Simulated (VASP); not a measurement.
# PH6NO4 (I-42d) in VASP: electric field gradients with r2SCAN

Aim: the electric field gradients of PH6NO4 with r2SCAN.

Everything below comes from runs of VASP 6.6.1. Logs are shortened: lines on timing, memory, paths and dates and some standing lists are left out, and cuts for length are marked.

**1. The cell of the first run**

Symmetry: I-42d, No. 122, tetragonal system. The conventional cell has a = 7.737 Å, b = 7.737 Å, c = 7.035 Å, α = 90.00°, β = 90.00°, γ = 90.00°. H (site symmetry 1) has 1 N at 1.03 Å within 1.4 Å. H (site symmetry 2) has 2 O at 1.21 Å within 1.6 Å. P (site symmetry -4) has 4 O at 1.56 Å within 2.1 Å. Within 1.4 Å of N (site symmetry -4) lie 4 H at 1.03 Å. Within 1.6 Å of O (site symmetry 1) lie 1 H at 1.21 Å and 1 P at 1.56 Å.

**2. Electric field gradients, r2SCAN**

File POSCAR:

```
PH6NO4
1.0
   -3.8683600000      3.8683600000      3.5177410000
    3.8683600000     -3.8683600000      3.5177410000
    3.8683600000      3.8683600000     -3.5177410000
H P N O
12 2 2 8
Direct
    0.3249970000      0.7325720000      0.3816720000
    0.3991000000      0.5174280000      0.0924250000
    0.3509000000      0.9433250000      0.6183280000
    0.4250030000      0.3066750000      0.9075750000
    0.0566750000      0.6750030000      0.4075750000
    0.4825720000      0.5749970000      0.8816720000
    0.2674280000      0.6491000000      0.5924250000
    0.6933250000      0.6009000000      0.1183280000
    0.3750000000      0.9910020000      0.1160020000
    0.8750000000      0.2589980000      0.8839980000
    0.7410020000      0.6250000000      0.6160020000
    0.0089980000      0.1250000000      0.3839980000
    0.7500000000      0.2500000000      0.5000000000
    0.0000000000      0.0000000000      0.0000000000
    0.2500000000      0.7500000000      0.5000000000
    0.5000000000      0.5000000000      0.0000000000
    0.5301200000      0.9859870000      0.2693420000
    0.0333550000      0.2640130000      0.0441330000
    0.7166450000      0.2607780000      0.7306580000
    0.2198800000      0.9892220000      0.9558670000
    0.7392220000      0.4698800000      0.4558670000
    0.7359870000      0.7801200000      0.7693420000
    0.0140130000      0.2833550000      0.5441330000
    0.0107780000      0.9666450000      0.2306580000
```

File INCAR.step1:

```
SYSTEM = PH6NO4
PREC = Accurate
ENCUT = 910
ISMEAR = -1
SIGMA = 0.02
LREAL = Auto
LASPH = .TRUE.
NELM = 120
NBANDS = 58
GGA = PE
ALGO = Normal
EDIFF = 1E-5
LWAVE = .TRUE.
LCHARG = .FALSE.
GGA_COMPAT = .FALSE.
```

File INCAR.step2:

```
SYSTEM = PH6NO4
PREC = Accurate
ENCUT = 910
EDIFF = 1E-7
ISMEAR = -1
SIGMA = 0.02
LREAL = Auto
LASPH = .TRUE.
NELM = 120
ALGO = Normal
ISIF = 2
LWAVE = .FALSE.
LCHARG = .FALSE.
METAGGA = R2SCAN
LMIXTAU = .TRUE.
LEFG = .TRUE.
NBANDS = 58
ISTART = 1
GGA_COMPAT = .FALSE.
```

File KPOINTS:

```
regular mesh
0
G
  4 4 4
  0 0 0
```

Potentials or basis: VASP PAW PBE potentials, release 64 (H_h, P, N_h, O_h).

Run with:

```sh
$ cat potpaw_PBE.64/H_h/POTCAR potpaw_PBE.64/P/POTCAR potpaw_PBE.64/N_h/POTCAR potpaw_PBE.64/O_h/POTCAR > POTCAR
$ cp INCAR.step1 INCAR
$ mpirun -np 1 vasp_std > vasp.out
$ cp INCAR.step2 INCAR
$ mpirun -np 1 vasp_std > vasp.out
```

OUTCAR:

```text
SYSTEM = PH6NO4
   PREC = Accurate
   ENCUT = 910
   EDIFF = 1E-7
   ISMEAR = -1
   LREAL = Auto
   LASPH = .TRUE.
   NELM = 120
   ISIF = 2
   METAGGA = R2SCAN
   ISTART = 1

 ion  position               nearest neighbor table
   1  0.325  0.733  0.382-  15 1.03
   2  0.399  0.517  0.092-  16 1.03
   3  0.351  0.943  0.618-  15 1.03
   4  0.425  0.307  0.908-  16 1.03
   5  0.057  0.675  0.408-  15 1.03
   6  0.483  0.575  0.882-  16 1.03
   7  0.267  0.649  0.592-  15 1.03
   8  0.693  0.601  0.118-  16 1.03
   9  0.375  0.991  0.116-
  10  0.875  0.259  0.884-
  11  0.741  0.625  0.616-
  12  0.009  0.125  0.384-
  13  0.750  0.250  0.500-  19 1.56  23 1.56  17 1.56  21 1.56
  14  0.000  0.000  0.000-  24 1.56  18 1.56  22 1.56  20 1.56
  15  0.250  0.750  0.500-   3 1.03   5 1.03   1 1.03   7 1.03
  16  0.500  0.500  0.000-   4 1.03   8 1.03   6 1.03   2 1.03
  17  0.530  0.986  0.269-  13 1.56
  18  0.033  0.264  0.044-  14 1.56
  19  0.717  0.261  0.731-  13 1.56
  20  0.220  0.989  0.956-  14 1.56
  21  0.739  0.470  0.456-  13 1.56
  22  0.736  0.780  0.769-  14 1.56
  23  0.014  0.283  0.544-  13 1.56
  24  0.011  0.967  0.231-  14 1.56

  LATTYP: Found a body centered tetragonal cell.
 ALAT       =     7.7367200000
 C/A-ratio  =     0.9093623654

  Lattice vectors:

 A1 = (  -3.8683600000,   3.8683600000,   3.5177410000)
 A2 = (   3.8683600000,  -3.8683600000,   3.5177410000)
 A3 = (   3.8683600000,   3.8683600000,  -3.5177410000)

Analysis of symmetry for initial positions (statically):
=====================================================================
 Subroutine PRICEL returns:
 Original cell was already a primitive cell.

 Routine SETGRP: Setting up the symmetry group for a
 body centered tetragonal supercell.

 Subroutine GETGRP returns: Found  8 space group operations
 (whereof  4 operations were pure point group operations)
 out of a pool of 16 trial point group operations.

The static configuration has the point symmetry S_4 .
 The point group associated with its full space group is D_2d.

Analysis of symmetry for dynamics (positions and initial velocities):
=====================================================================
 Subroutine PRICEL returns:
 Original cell was already a primitive cell.

 Routine SETGRP: Setting up the symmetry group for a
 body centered tetragonal supercell.

 Subroutine GETGRP returns: Found  8 space group operations
 (whereof  4 operations were pure point group operations)
 out of a pool of 16 trial point group operations.

The dynamic configuration has the point symmetry S_4 .
 The point group associated with its full space group is D_2d.

 Subroutine INISYM returns: Found  8 space group operations
 (whereof  4 operations are pure point group operations),
 and found     1 'primitive' translations

----------------------------------------------------------------------------------------

                                     Primitive cell

  volume of cell :     210.5608

  direct lattice vectors                    reciprocal lattice vectors
    -3.868360000  3.868360000  3.517741000     0.000000000  0.129253741  0.142136672
     3.868360000 -3.868360000  3.517741000     0.129253741  0.000000000  0.142136672
     3.868360000  3.868360000 -3.517741000     0.129253741  0.129253741  0.000000000

  length of vectors
     6.504069489  6.504069489  6.504069489     0.192118097  0.192118097  0.182792393

  position of ions in fractional coordinates (direct lattice)
     0.324997000  0.732572000  0.381672000
[... 107 lines left out ...]
   LASPH  =      T    aspherical Exc in radial PAW
   ENCUT  =  910.0 eV  66.88 Ry    8.18 a.u.  16.00 16.00 16.00*2*pi/ulx,y,z
   NELM   =    120;   NELMIN=  2; NELMDL=  0     # of ELM steps
   EDIFF  = 0.1E-06   stopping-criterion for ELM
   LREAL  =      T    real-space projection
   EDIFFG = 0.1E-05   stopping-criterion for IOM
   NSW    =      0    number of steps for IOM
   IBRION =     -1    ionic relax: 0-MD 1-quasi-New 2-CG
   NFREE  =      0    steps in history (QN), initial steepest desc. (CG)
   ISIF   =      2    stress and relaxation
   ISYM   =      2    0-nonsym 1-usesym 2-fastsym
   POTIM  = 0.5000    time-step for ionic-motion
   TEBEG  =    0.0;   TEEND  =   0.0 temperature during run
   PSTRESS=    0.0 pullay stress
   NELECT =      80.0000    total number of electrons
   NUPDOWN=      -1.0000    fix difference up-down
   EMIN   =  10.00;   EMAX   =-10.00  energy-range for DOS
   EFERMI =   0.00;   METHOD = LEGACY
   ISMEAR =    -1;   SIGMA  =   0.02  broadening in eV -4-tet -1-fermi 0-gaus
   EFERMI_NEDOS =   21; number of points for ismear=-14 and -15
   IALGO  =     38    algorithm
   IMIX   =      4    mixing-type and parameters
     AMIX     =   0.40;   BMIX     =  1.00
     AMIX_MAG =   1.60;   BMIX_MAG =  1.00
  volume/ion in A,a.u.               =       8.77        59.21
  Fermi-wavevector in a.u.,A,eV,Ry     =   1.185711  2.240669 19.128584  1.405911
  Thomas-Fermi vector in A             =   2.321899
   LORBIT       =      0    0 simple, 1 ext, 2 COOP (PROOUT), +10 PAW based schemes
   METAGGA = R2SCAN    functional components
   LHFCALC =     F    Hartree Fock is set to
   AEXX    =    0.0000 exact exchange contribution
   IVDW    =     0    specifies the selected vdW correction
   LEPSILON=     F    determine dielectric tensor
   LRPA    =     F    only Hartree local field effects (RPA)
 non-spin polarized calculation
  energy-cutoff  :      910.00
  volume of cell :      210.56
 maximum number of plane-waves:     13170
   NGX = 31   NGY = 31   NGZ = 31

 number of electron      80.0000005 magnetization

 Free energy of the ion-electron system (eV)
  ---------------------------------------------------
  ext. energy  EPLUGINS =         0.00000000
  ---------------------------------------------------
  free energy    TOTEN  =      -155.69522108 eV

  energy without entropy =     -155.69522108  energy(sigma->0) =     -155.69522108

 E-fermi :  -0.1799     XC(G=0):  -9.0226

 val. band max:       -0.7000924413   @ k =  -0.2500   0.2500   0.0000
 cond. band min:       4.8348406319   @ k =   0.0000   0.0000   0.0000
 fundamental gap:      5.5349330731
 Fermi energy:        -0.1798675062

 k-point     1 :       0.0000    0.0000    0.0000
  band No.  band energies     occupation
      1     -21.8757      2.00000
      2     -21.1288      2.00000
      3     -19.7409      2.00000
      4     -19.7409      2.00000
      5     -19.5956      2.00000
      6     -19.1204      2.00000
[... 704 lines left out ...]
     51      10.7916      0.00000
     52      10.7916      0.00000
 [bands above 52 left out]

------------------------ aborting loop because EDIFF is reached ----------------------------------------

  FORCE on cell =-STRESS in cart. coord.  units (eV):
  Direction    XX          YY          ZZ          XY          YZ          ZX
  --------------------------------------------------------------------------------------
  -------------------------------------------------------------------------------------
  Total       -7.3610688     -7.3610688     -7.0962146      0.0000000      0.0000000     -0.0000000
  in kB      -56.0110663    -56.0110663    -53.9957654      0.0000000      0.0000000     -0.0000000
  external PRESSURE =     -55.3392993 kB  Pullay stress =       0.0000000 kB

 VOLUME and BASIS-vectors are now :
 -----------------------------------------------------------------------------
  energy-cutoff  :      910.00
  volume of cell :      210.56
      direct lattice vectors                 reciprocal lattice vectors
    -3.868360000  3.868360000  3.517741000     0.000000000  0.129253741  0.142136672
     3.868360000 -3.868360000  3.517741000     0.129253741  0.000000000  0.142136672
     3.868360000  3.868360000 -3.517741000     0.129253741  0.129253741  0.000000000

 POSITION                                       TOTAL-FORCE (eV/Angst)
 -----------------------------------------------------------------------------------
      3.05309     -0.10020      2.37763         0.300356     -0.060579     -0.201941
      0.81527     -0.10020      2.89898        -0.300356     -0.060579      0.201941
      4.68363      0.10020      2.37763        -0.300356      0.060579     -0.201941
      3.05309      3.96856     -0.61876         0.300356      0.060579      0.201941
      3.96856     -0.81527      1.14011         0.060579      0.300356      0.201941
      3.76816      3.05309      0.61876        -0.060579      0.300356     -0.201941
[... 16 lines left out ...]
      3.14681      1.06299     -0.86806         0.265751     -0.632034     -0.502688
      4.58991     -2.80537      2.62693        -0.265751     -0.632034      0.502688
 -----------------------------------------------------------------------------------
    total drift:                               -0.000001     -0.000001     -0.000001

  FREE ENERGIE OF THE ION-ELECTRON SYSTEM (eV)
  ---------------------------------------------------
  free  energy   TOTEN  =      -155.6952210817 eV

  energy  without entropy=     -155.6952210817  energy(sigma->0) =     -155.69522108

 Electric field gradients (V/A^2)
---------------------------------------------------------------------
 ion       V_xx      V_yy      V_zz      V_xy      V_xz      V_yz
---------------------------------------------------------------------
   1      14.762   -14.343    -0.419     3.223   -21.361    -2.077
   2      14.762   -14.343    -0.419    -3.224   -21.361     2.076
   3      14.762   -14.343    -0.419     3.223    21.360     2.076
   4      14.762   -14.343    -0.419    -3.224    21.360    -2.077
   5     -14.343    14.762    -0.419    -3.224    -2.077    21.360
   6     -14.343    14.762    -0.419     3.223    -2.077   -21.361
[... 16 lines left out ...]
  23      31.351    -8.652   -22.699   -47.150   -35.541    60.078
  24      31.351    -8.652   -22.699    47.149   -35.542   -60.080
---------------------------------------------------------------------

 Electric field gradients after diagonalization (V/A^2)
 (convention: |V_zz| > |V_xx| > |V_yy|)
----------------------------------------------------------------------
 ion       V_xx      V_yy      V_zz     asymmetry (V_yy - V_xx)/ V_zz
----------------------------------------------------------------------
   1     -15.528   -14.642    30.170       0.029
   2     -15.529   -14.642    30.170       0.029
   3     -15.528   -14.642    30.170       0.029
   4     -15.528   -14.642    30.170       0.029
   5     -15.528   -14.642    30.170       0.029
   6     -15.528   -14.642    30.170       0.029
[... 16 lines left out ...]
  23     -76.453   -20.920    97.374       0.570
  24     -76.454   -20.919    97.374       0.570
----------------------------------------------------------------------

           NMR quadrupolar parameters

 Cq : quadrupolar parameter    Cq=e*Q*V_zz/h
 eta: asymmetry parameters     (V_yy - V_xx)/ V_zz
 Q  : nuclear electric quadrupole moment in mb (millibarn)
----------------------------------------------------------------------
 ion       Cq(MHz)       eta       Q (mb)
----------------------------------------------------------------------
   1       0.073       0.029       1.000
   2       0.073       0.029       1.000
   3       0.073       0.029       1.000
   4       0.073       0.029       1.000
   5       0.073       0.029       1.000
   6       0.073       0.029       1.000
[... 16 lines left out ...]
  23       0.235       0.570       1.000
  24       0.235       0.570       1.000
----------------------------------------------------------------------
```

It took 14 min on 1 thread of Intel Xeon 6975P-C (Granite Rapids), shared host; peak memory 0.76 GiB.

What came out:

| Item | Value |
| --- | --- |
| Free energy | -155.6952 eV |
| Pressure | -5.5 GPa |
| Largest force | 0.850 eV/Å |
| Band gap on the k mesh | 5.53 eV (least direct gap 5.54 eV) |
| Largest electric field gradient by atom | H +30.2, +3.0 (each value once); P +5.3; N -0.1; O +97.4 V/Å² |

Forces on the atoms (eV/Å):
```
H    0.300 -0.061 -0.202
H   -0.300 -0.061  0.202
H   -0.300  0.061 -0.202
H    0.300  0.061  0.202
H    0.061  0.300  0.202
H   -0.061  0.300 -0.202
H   -0.061 -0.300  0.202
H    0.061 -0.300 -0.202
H    0.068  0.000  0.000
H   -0.068  0.000  0.000
H    0.000  0.068  0.000
H    0.000 -0.068  0.000
P    0.000  0.000  0.000
P    0.000  0.000  0.000
N    0.000  0.000  0.000
N    0.000  0.000  0.000
O    0.632  0.266  0.503
O   -0.632  0.266 -0.503
O   -0.632 -0.266  0.503
O    0.632 -0.266 -0.503
O   -0.266  0.632 -0.503
O    0.266  0.632  0.503
O    0.266 -0.632 -0.503
O   -0.266 -0.632  0.503
```

Levels at points of the mesh, in eV from the valence-band top:
```tsv
k point	band 38	band 39	band 40	band 41	band 42	band 43
(0.00, 0.00, 0.00)	-0.07	-0.07	-0.01	5.53	8.86	8.88
(0.50, 0.00, 0.00)	-0.25	-0.12	-0.07	7.27	7.63	8.50
(0.50, 0.50, 0.00)	-0.28	-0.03	-0.03	7.32	7.32	8.89
(0.50, 0.50, 0.50)	-0.43	-0.07	-0.07	7.84	7.84	8.06
```

Electric field gradients, principal values (V/Å²):
```csv
atom,least,middle,greatest (by size)
1 H,-14.642,-15.528,30.170
2 H,-14.642,-15.529,30.170
3 H,-14.642,-15.528,30.170
4 H,-14.642,-15.528,30.170
5 H,-14.642,-15.528,30.170
6 H,-14.642,-15.528,30.170
7 H,-14.642,-15.529,30.170
8 H,-14.642,-15.528,30.170
9 H,-1.322,-1.655,2.977
10 H,-1.322,-1.655,2.977
11 H,-1.322,-1.655,2.977
12 H,-1.322,-1.655,2.977
13 P,-2.664,-2.665,5.330
14 P,-2.664,-2.665,5.330
15 N,0.044,0.045,-0.089
16 N,0.044,0.045,-0.089
17 O,-20.919,-76.454,97.373
18 O,-20.920,-76.453,97.374
19 O,-20.919,-76.454,97.374
20 O,-20.919,-76.455,97.373
21 O,-20.919,-76.455,97.373
22 O,-20.919,-76.454,97.373
23 O,-20.920,-76.453,97.374
24 O,-20.919,-76.454,97.374
```

Caveat: the cutoff is under 1.25 times the usual one of these potentials, so pressure, stress and relaxed cells hold a basis-set (Pulay) error; the cell stands under tension; without QUAD_EFG the Cq values of the log hold for a quadrupole moment of 1 mb, not for the nuclei; the PAW data sets were made with another functional, which shifts forces and pressure a little.
